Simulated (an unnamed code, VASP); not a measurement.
# Cross-check of SnPHO3 between VASP and the unnamed code, part 2 of 2

One calculation is typed for both programs; each brings its own data sets. How far apart do they land? The cell is taken from a series of runs on this material, whose earlier steps may have relaxed, scaled, displaced or heated it; both programs get it as it stands.

VASP 6.6.1 and the unnamed code.

So far. Step 2 (VASP: single point, PBE0): The run ends at a pressure of -2.94 GPa, with forces up to 0.89 eV/Å.

## Step 3: unnamed code: single point, PBE0

Level of this step: the unnamed code beside VASP: Kohn-Sham DFT, plane waves, PBE0 (unnamed code).

The unnamed code runs on its PAW soft_1 files.

The same cell, functional and mesh now go to the unnamed code, which takes its cutoff from its data sets.

File input.yaml:

```yaml
crystal:
  lattice:
    - [3.53785, -6.1734, 0.0]
    - [3.53785, 6.1734, 0.0]
    - [-2.4064519505, 0.0, 4.0161146174]
  atoms:
    - { symbol: Sn, position: [0.0346348397, 0.7576168482, 0.9413116492] }
    - { symbol: Sn, position: [0.7576168482, 0.0346348397, 0.4413116492] }
    - { symbol: H, position: [0.4125363365, 0.3019608886, 0.896928282] }
    - { symbol: H, position: [0.3019608886, 0.4125363365, 0.396928282] }
    - { symbol: P, position: [0.6386177545, 0.3656956079, 0.108934328] }
    - { symbol: P, position: [0.3656956079, 0.6386177545, 0.608934328] }
    - { symbol: O, position: [0.762687513, 0.6070401173, 0.4190579079] }
    - { symbol: O, position: [0.6070401173, 0.762687513, 0.9190579079] }
    - { symbol: O, position: [0.5656347291, 0.1431609431, 0.173991049] }
    - { symbol: O, position: [0.1431609431, 0.5656347291, 0.673991049] }
    - { symbol: O, position: [0.7922713772, 0.3988630448, 0.916646784] }
    - { symbol: O, position: [0.3988630448, 0.7922713772, 0.416646784] }
kpoints:
  mp_grid: { grid: [4, 4, 4] }
  band_path:
    path:
      - [0.0, 0.0, 0.0]
      - [0.0, 0.0, -0.5]
      - [-0.48091929, 0.48091929, -0.5]
      - [0.48091929, 0.51908071, -0.5]
      - [0.5, 0.5, -0.5]
      - [-0.5, 0.5, 0.0]
      - [0.0, 0.5, -0.5]
      - [0.0, 0.5, 0.0]
      - [0.1, 0.1, -0.1]
      - [0.0, 0.0, -0.45]
    npoints: 1
hamiltonian:
  xc: pbe0
  pseudopotentials: { kind: paw, paw: { folder: soft_1 } }
scf:
  occupations: { method: fixed }
  n_extra_bands: 8
output:
  eigenvalues: true
  write_density: true
  write_potential: true
  elf: true
  volumetric_format: npy
```

On the command line:

```sh
> dft run input.yaml --threads 2 --pin off --max-ram 92160MiB --backend cuda --events-out ev --progress --plain --runs-dir out --devices 1 --max-vram 13GiB
```

Numbers of over 12 decimals in the logs are rounded to 6 here.

Log:

```text
scf.n_extra_bands = 8 over 38 filled bands (N_el = 76.0): the run solves 46 bands
GPUs: using 1 of 1 available (devices: 1).
Engine: dft, x86_64-unknown-linux-gnu
Pseudopotentials: kind: paw
Pseudopotential: Sn, paw, valence charge 14, recommended cutoff 420 eV (normal), soft_1/Sn.paw
Pseudopotential: H, paw, valence charge 1, recommended cutoff 420 eV (normal), soft_1/H.paw
Pseudopotential: P, paw, valence charge 5, recommended cutoff 420 eV (normal), soft_1/P.paw
Pseudopotential: O, paw, valence charge 6, recommended cutoff 420 eV (normal), soft_1/O.paw
Functional definition: PBE0
  parameter a = 0.25
  parameter kappa = 0.804
  parameter beta = 0.066725
  exchange = (1 - a)*pbe_x(kappa = kappa, mu = beta*pi^2/3) + a*exact_x
  correlation = pbe_c(beta = beta)
davidson cushion auto → on  (no smearing: the cushion is to keep the highest requested band from converging to the state above it; pin scf.eigensolver.cushion to override)
device memory: the entry about to start is reckoned to put 2.4 GiB on a device that reports 44.9 GiB free (of which the cap on the GPU budget leaves the run 13.0 GiB)
GPU FFT provider: cuFFT
GPU libraries: cuBLAS 13.8.2, cuFFT 12.4.0, cuSOLVER 12.3.4
Crystal: 12 atoms, lattice volume = 175.428 Å³
Basis set: ecut = 420 eV, 3423 PW (Γ)
Bands: 46, of which v1, the nominal top of the filled ones, is band 38 counted from 1 (37 counted from 0)
Symmetry: 2 space group operations
Space group: Cc (ITA 9), of the structure as read, at distance tolerance 5.6e-5 Å
k-points: 24 of 64 (time reversal used)
Non-local potential: Sn, projectors of the file, l = 0: 2, l = 1: 2, l = 2: 2, l = 3: 1
Non-local potential: H, projectors of the file, l = 0: 2, l = 1: 1
Non-local potential: P, projectors of the file, l = 0: 2, l = 1: 2, l = 2: 1
Non-local potential: O, projectors of the file, l = 0: 2, l = 1: 2, l = 2: 1
PAW form: soft (Blöchl's): semilocal exchange-correlation on the pseudo side does not see the compensation charge
PAW frozen core: Sn, regenerated for the run's functional, and the local potential with it (the file was generated under x = pbe(κ = 0.804, μ = 0.219515), c = pbe(β = 0.066725))
PAW frozen core: P, regenerated for the run's functional, and the local potential with it (the file was generated under x = pbe(κ = 0.804, μ = 0.219515), c = pbe(β = 0.066725))
PAW frozen core: O, regenerated for the run's functional, and the local potential with it (the file was generated under x = pbe(κ = 0.804, μ = 0.219515), c = pbe(β = 0.066725))
PAW one-centre angular grid: Sn, 590 points (default); XC on 64 Gauss nodes
PAW one-centre angular grid: H, 110 points (default); XC on 64 Gauss nodes
PAW one-centre angular grid: P, 110 points (default); XC on 64 Gauss nodes
PAW one-centre angular grid: O, 110 points (default); XC on 64 Gauss nodes
Initial density: superposition of atomic densities (chi_scale 0.1, normalization cell, long waves kept (reshape's long-wave potential 0.29 eV rms))
Initial wavefunctions: pseudopotential atomic-orbital guess
GPU buffer pool allocated for 73728 grid points (all kernels)
GPU transforms: local potential and band sums: pruned to the plane-wave sphere, on 48×48×32
Functional: x = pbe(κ = 0.804, μ = 0.219515), c = pbe(β = 0.066725), warm-up for x = 0.75 pbe(κ = 0.804, μ = 0.219515) + 0.25 exact, c = pbe(β = 0.066725)
SCF iter   1: F=—  HF=-17002.118496 eV  |F-HF|=—  |Δ(HF+E_count)|=         —  Δρ=7.83e-2  dr2=9.60e0  ethr=1.00e-1  ⟨swp⟩=5.1  Hψ=3691  notcnv=0
preconditioner: auto → none  [insulator: Δε(μ)=3.881 eV  Ē_g=16.891 eV  n_scr=42 (ndim 8)  ℏωp=24.4 eV  f_vac=0.044]
SCF iter   2: F=—  HF=-16999.832632 eV  |F-HF|=—  |Δ(HF+E_count)|=    2.29e0  Δρ=3.70e-2  dr2=1.41e0  ethr=1.26e-2  ⟨swp⟩=3.6  Hψ=3279  notcnv=0  defer=1
SCF iter   3: F=—  HF=-16999.652418 eV  |F-HF|=—  |Δ(HF+E_count)|=   1.80e-1  Δρ=1.73e-2  dr2=4.42e-1  ethr=1.85e-3  ⟨swp⟩=3.3  Hψ=3167  notcnv=0
SCF iter   4: F=—  HF=-16999.591317 eV  |F-HF|=—  |Δ(HF+E_count)|=   6.11e-2  Δρ=6.72e-3  dr2=5.31e-2  ethr=5.82e-4  ⟨swp⟩=3.0  Hψ=2864  notcnv=0
SCF iter   5: F=—  HF=-16999.588837 eV  |F-HF|=—  |Δ(HF+E_count)|=   2.48e-3  Δρ=2.92e-3  dr2=1.26e-2  ethr=6.99e-5  ⟨swp⟩=3.0  Hψ=3032  notcnv=0
iter 6 solved again at ethr=7.31e-7 eV; its pass at ethr=1.66e-5 eV (dr2=5.55e-4 eV) is discarded
SCF iter   6: F=-16999.586942 eV  HF=-16999.586999 eV  |F-HF|=5.78e-5  |Δ(HF+E_count)|=   1.84e-3  Δρ=7.49e-4  dr2=6.28e-4  ethr=7.31e-7  ⟨swp⟩=3.5  Hψ=5645  notcnv=0
SCF 1 stopped early in 6 iterations: F = -16999.586942 eV  dr2 = 6.28e-4
  greatest PAW one-centre occupation: 0.993 electrons in one spin orbital (limit 2), on the Sn atom at site 0 (counted from 0), in its partial waves of l = 2
device memory: the entry about to start is reckoned to put 2.8 GiB (of the 3.1 GiB reckoned in all, the device holds 0.3 GiB already) on a device that reports 42.8 GiB free (of which the cap on the GPU budget leaves the run 12.7 GiB)
GPU FFT provider: cuFFT
GPU libraries: cuBLAS 13.8.2, cuFFT 12.4.0, cuSOLVER 12.3.4
Initial density: handed on by an earlier stage of this run
Initial wavefunctions: those handed on with the density
GPU buffer pool allocated for 73728 grid points (all kernels)
GPU transforms: local potential and band sums: pruned to the plane-wave sphere, on 48×48×32
Functional: x = 0.75 pbe(κ = 0.804, μ = 0.219515) + 0.25 exact, c = pbe(β = 0.066725)
Exchange kernel: α = 0.2500, full range, Wigner–Seitz truncation, v(0) = 17149.5688 eV·Å³, q-mesh 4×4×4, nearest image of the exchange supercell L = 18.73 Å, pair-density grid 30×30×20, without the augmentation charges, whose exchange is taken in its separable form by FFT convolution over the k-point mesh (sized by the pseudopotential files, 40×45×27 at the most), smooth part of the exact exchange by density-matrix convolution in up to 6.57 GiB of GPU memory as planned if the GPU has room (build and FFT work areas not counted)
Frozen-core exchange: fock
SCF iter   1: F=—  HF=-17007.047956 eV  |F-HF|=—  |Δ(HF+E_count)|=         —  Δρ=7.25e-3  dr2=8.50e-2  ethr=8.26e-6  ⟨swp⟩=7.3  Hψ=5716  notcnv=0
preconditioner: auto → none  [insulator: Δε(μ)=5.260 eV  Ē_g=19.419 eV  n_scr=42 (ndim 8)  ℏωp=24.4 eV  f_vac=0.117]
SCF iter   2: F=—  HF=-17007.020803 eV  |F-HF|=—  |Δ(HF+E_count)|=   2.72e-2  Δρ=3.04e-3  dr2=1.46e-2  ethr=8.26e-6  ⟨swp⟩=4.0  Hψ=4096  notcnv=0
SCF iter   3: F=—  HF=-17007.059181 eV  |F-HF|=—  |Δ(HF+E_count)|=   3.84e-2  Δρ=2.06e-3  dr2=8.18e-3  ethr=8.26e-6  ⟨swp⟩=4.0  Hψ=3728  notcnv=0
SCF iter   4: F=—  HF=-17007.056676 eV  |F-HF|=—  |Δ(HF+E_count)|=   2.50e-3  Δρ=3.27e-4  dr2=3.56e-4  ethr=8.26e-6  ⟨swp⟩=3.1  Hψ=3086  notcnv=0
SCF iter   5: F=—  HF=-17007.057719 eV  |F-HF|=—  |Δ(HF+E_count)|=   1.04e-3  Δρ=3.07e-4  dr2=1.51e-4  ethr=2.81e-7  ⟨swp⟩=4.9  Hψ=3846  notcnv=0
SCF iter   6: F=-17007.057675 eV  HF=-17007.057677 eV  |F-HF|=2.10e-6  |Δ(HF+E_count)|=   4.17e-5  Δρ=5.62e-5  dr2=1.45e-5  ethr=1.85e-7  ⟨swp⟩=3.0  Hψ=2689  notcnv=0
SCF 2 stopped early in 6 iterations: F = -17007.057675 eV  dr2 = 1.45e-5
  greatest PAW one-centre occupation: 0.994 electrons in one spin orbital (limit 2), on the Sn atom at site 1 (counted from 0), in its partial waves of l = 2
hybrid outer 1: dexx = +4.450e-2 eV, tail = 1.51e-4 eV
GPU FFT provider: cuFFT
GPU libraries: cuBLAS 13.8.2, cuFFT 12.4.0, cuSOLVER 12.3.4
GPU buffer pool allocated for 73728 grid points (all kernels)
GPU transforms: local potential and band sums: pruned to the plane-wave sphere, on 48×48×32
Exchange kernel: α = 0.2500, full range, Wigner–Seitz truncation, v(0) = 17149.5688 eV·Å³, q-mesh 4×4×4, nearest image of the exchange supercell L = 18.73 Å, pair-density grid 30×30×20, without the augmentation charges, whose exchange is taken in its separable form by FFT convolution over the k-point mesh (sized by the pseudopotential files, 40×45×27 at the most), smooth part of the exact exchange by density-matrix convolution in up to 6.57 GiB of GPU memory as planned if the GPU has room (build and FFT work areas not counted)
Frozen-core exchange: fock
SCF iter   1: F=—  HF=-17007.057297 eV  |F-HF|=—  |Δ(HF+E_count)|=         —  Δρ=9.63e-5  dr2=1.66e-5  ethr=9.92e-7  ⟨swp⟩=3.4  Hψ=2645  notcnv=0
preconditioner: auto → none  [insulator: Δε(μ)=5.267 eV  Ē_g=19.389 eV  n_scr=42 (ndim 8)  ℏωp=24.4 eV  f_vac=0.121]
iter 2 solved again at ethr=8.48e-10 eV; its pass at ethr=1.89e-8 eV (dr2=6.44e-7 eV) is discarded
SCF iter   2: F=—  HF=-17007.057294 eV  |F-HF|=—  |Δ(HF+E_count)|=   2.28e-6  Δρ=2.68e-5  dr2=1.08e-6  ethr=8.48e-10  ⟨swp⟩=3.0  Hψ=6036  notcnv=0
SCF iter   3: F=—  HF=-17007.057297 eV  |F-HF|=—  |Δ(HF+E_count)|=   2.60e-6  Δρ=1.41e-5  dr2=2.08e-7  ethr=8.48e-10  ⟨swp⟩=5.5  Hψ=3745  notcnv=0
SCF iter   4: F=-17007.057297 eV  HF=-17007.057297 eV  |F-HF|=7.29e-9  |Δ(HF+E_count)|=   3.98e-8  Δρ=4.56e-6  dr2=2.99e-8  ethr=2.27e-10  ⟨swp⟩=3.0  Hψ=2569  notcnv=0
SCF 3 converged in 4 iterations: F = -17007.057297 eV  dr2 = 2.99e-8
hybrid outer 2: dexx = +3.214e-6 eV, tail = 1.06e-7 eV, Δε = 3.78e-3 eV (about 1.45e-4 eV left of the loop's levels)
device memory: the entry about to start is reckoned to put 1.1 GiB on a device that reports 42.0 GiB free (of which the cap on the GPU budget leaves the run 13.0 GiB)
NSCF: frozen V_eff on 10 k-points
hybrid SCF converged: 2 outer / 10 inner (+6 warm-up), last move |dexx| = 3.21e-6 eV, tail = 1.06e-7 eV
Stability not checked: this state was not tested for a lower state beside it, because the functional holds exact exchange (a hybrid, or Hartree-Fock), whose exchange loop this test does not read (fock_operator; see scf.lower_state_search)
Free energy (F): -17007.057297 eV
Frozen-core exchange: fock
Harris-Foulkes:  -17007.057297 eV  (|F-HF|=7.29e-9)
Internal energy: -17007.057297 eV  (E = F + TS)
E sigma→0 (E₀):  -17007.057297 eV
Fermi energy:    3.543613 eV
--- Per-component energies (eV) ---
  E_band       = -637.331806
  E_kinetic    = 1537.916147
  E_local      = -6090.073399  (includes V_loc(G=0)·N_el)
  E_nonlocal   = 652.889205
  E_hartree    = 2609.156869
  E_xc         = -654.880153
  E_vxc        = -663.306271  (∫ρ·V_xc dr)
  E_exx        = -242.834726  (= α·E_x^exact, valence–valence)
  E_paw        = -10791.091317  (= ΣΔE_a)
  E_vpaw       = -807.406413  (= ΣTr[D̂ρ^β])
  E_aug_tail   = 0.003067  (compensation charges beyond the density's cutoff)
  E_ewald      = -4028.393175
  E_core_change = 0.250184  (= ΣΔE_core)
  E_smearing   = -0.000000  (= −TS)
  E_closure    = -0.000000  (closes the sum)
  Σ components = -17007.057297   (vs F -17007.057297, Δ=-3.64e-12)
--- Band table (eV; the first three rows and the last of 24) ---
  k-point 0: bands = [... 34 lower, 1.2306, 1.2338, 2.4699, 3.5436, 9.0473, 10.3789, 10.4432, 10.6782, ... 4 higher]
  k-point 1: bands = [... 34 lower, 1.1579, 1.5302, 2.3171, 3.2115, 9.0472, 9.6897, 10.4463, 11.0715, ... 4 higher]
  k-point 2: bands = [... 34 lower, 1.5667, 1.5667, 2.5820, 2.5820, 8.8109, 8.8109, 10.9030, 10.9030, ... 4 higher]
  k-point 23: bands = [... 34 lower, 1.5671, 1.5671, 2.6485, 2.6485, 8.8665, 8.8665, 10.3739, 10.3739, ... 4 higher]
```

Wall time 74 s (1 × NVIDIA H100 80GB HBM3 (shared by up to 6 runs) with 2 threads of AMD EPYC 7R13 (Zen 3), shared host); peak memory 1.6 GiB.

Reading the cycles: dr2 is the Hartree energy of the density residual (eV), the measure of convergence; HF is the Harris–Foulkes estimate of the energy, which meets the free energy F at convergence.

## Step 4: Side by side

Known differences besides the potentials themselves: exact exchange at q = 0 is treated differently, which shows on coarse meshes; VASP keeps PBE cores, the unnamed code makes them for the functional; fixed occupations in the unnamed code, narrow Gaussian smearing in VASP; the cutoff is 420 eV in the unnamed code and 520 eV in VASP; VASP takes a coarser grid for exact exchange (PRECFOCK = Fast). Total energies have different zeros and are not compared.

Compared:

```csv
quantity,unnamed code,VASP,difference
gap on the k mesh (eV),5.267,5.250,+0.018
```

A gap on the mesh is an upper bound, since the band edges may lie between its points.

## Step 5: Results

```
difference in gap on the k mesh (single point, PBE0) : 0.018 eV
```

**Reading.** The difference in gap on the k mesh is 0.018 eV (single point, PBE0), within the 0.08 eV picked in this series as the mark of a large difference. Such differences can come from data sets, numerical settings and the points named under the comparisons, not from the functional's error against experiment.

[Lines on the potential files, build, host, timing and source positions are cut from VASP's logs without a mark.]

[Logs are printed without paths, hosts, clocks, repeated set-up lines and the standing remarks that a program may print on its own settings, such as how far it seeks lower states.]

[Hosts, paths, dates, database ids (printed as entryN), source tags and the programs' standing remarks are cut or masked in the printed files.]

[VASP runs that did not converge can be left out without a line of their own.]
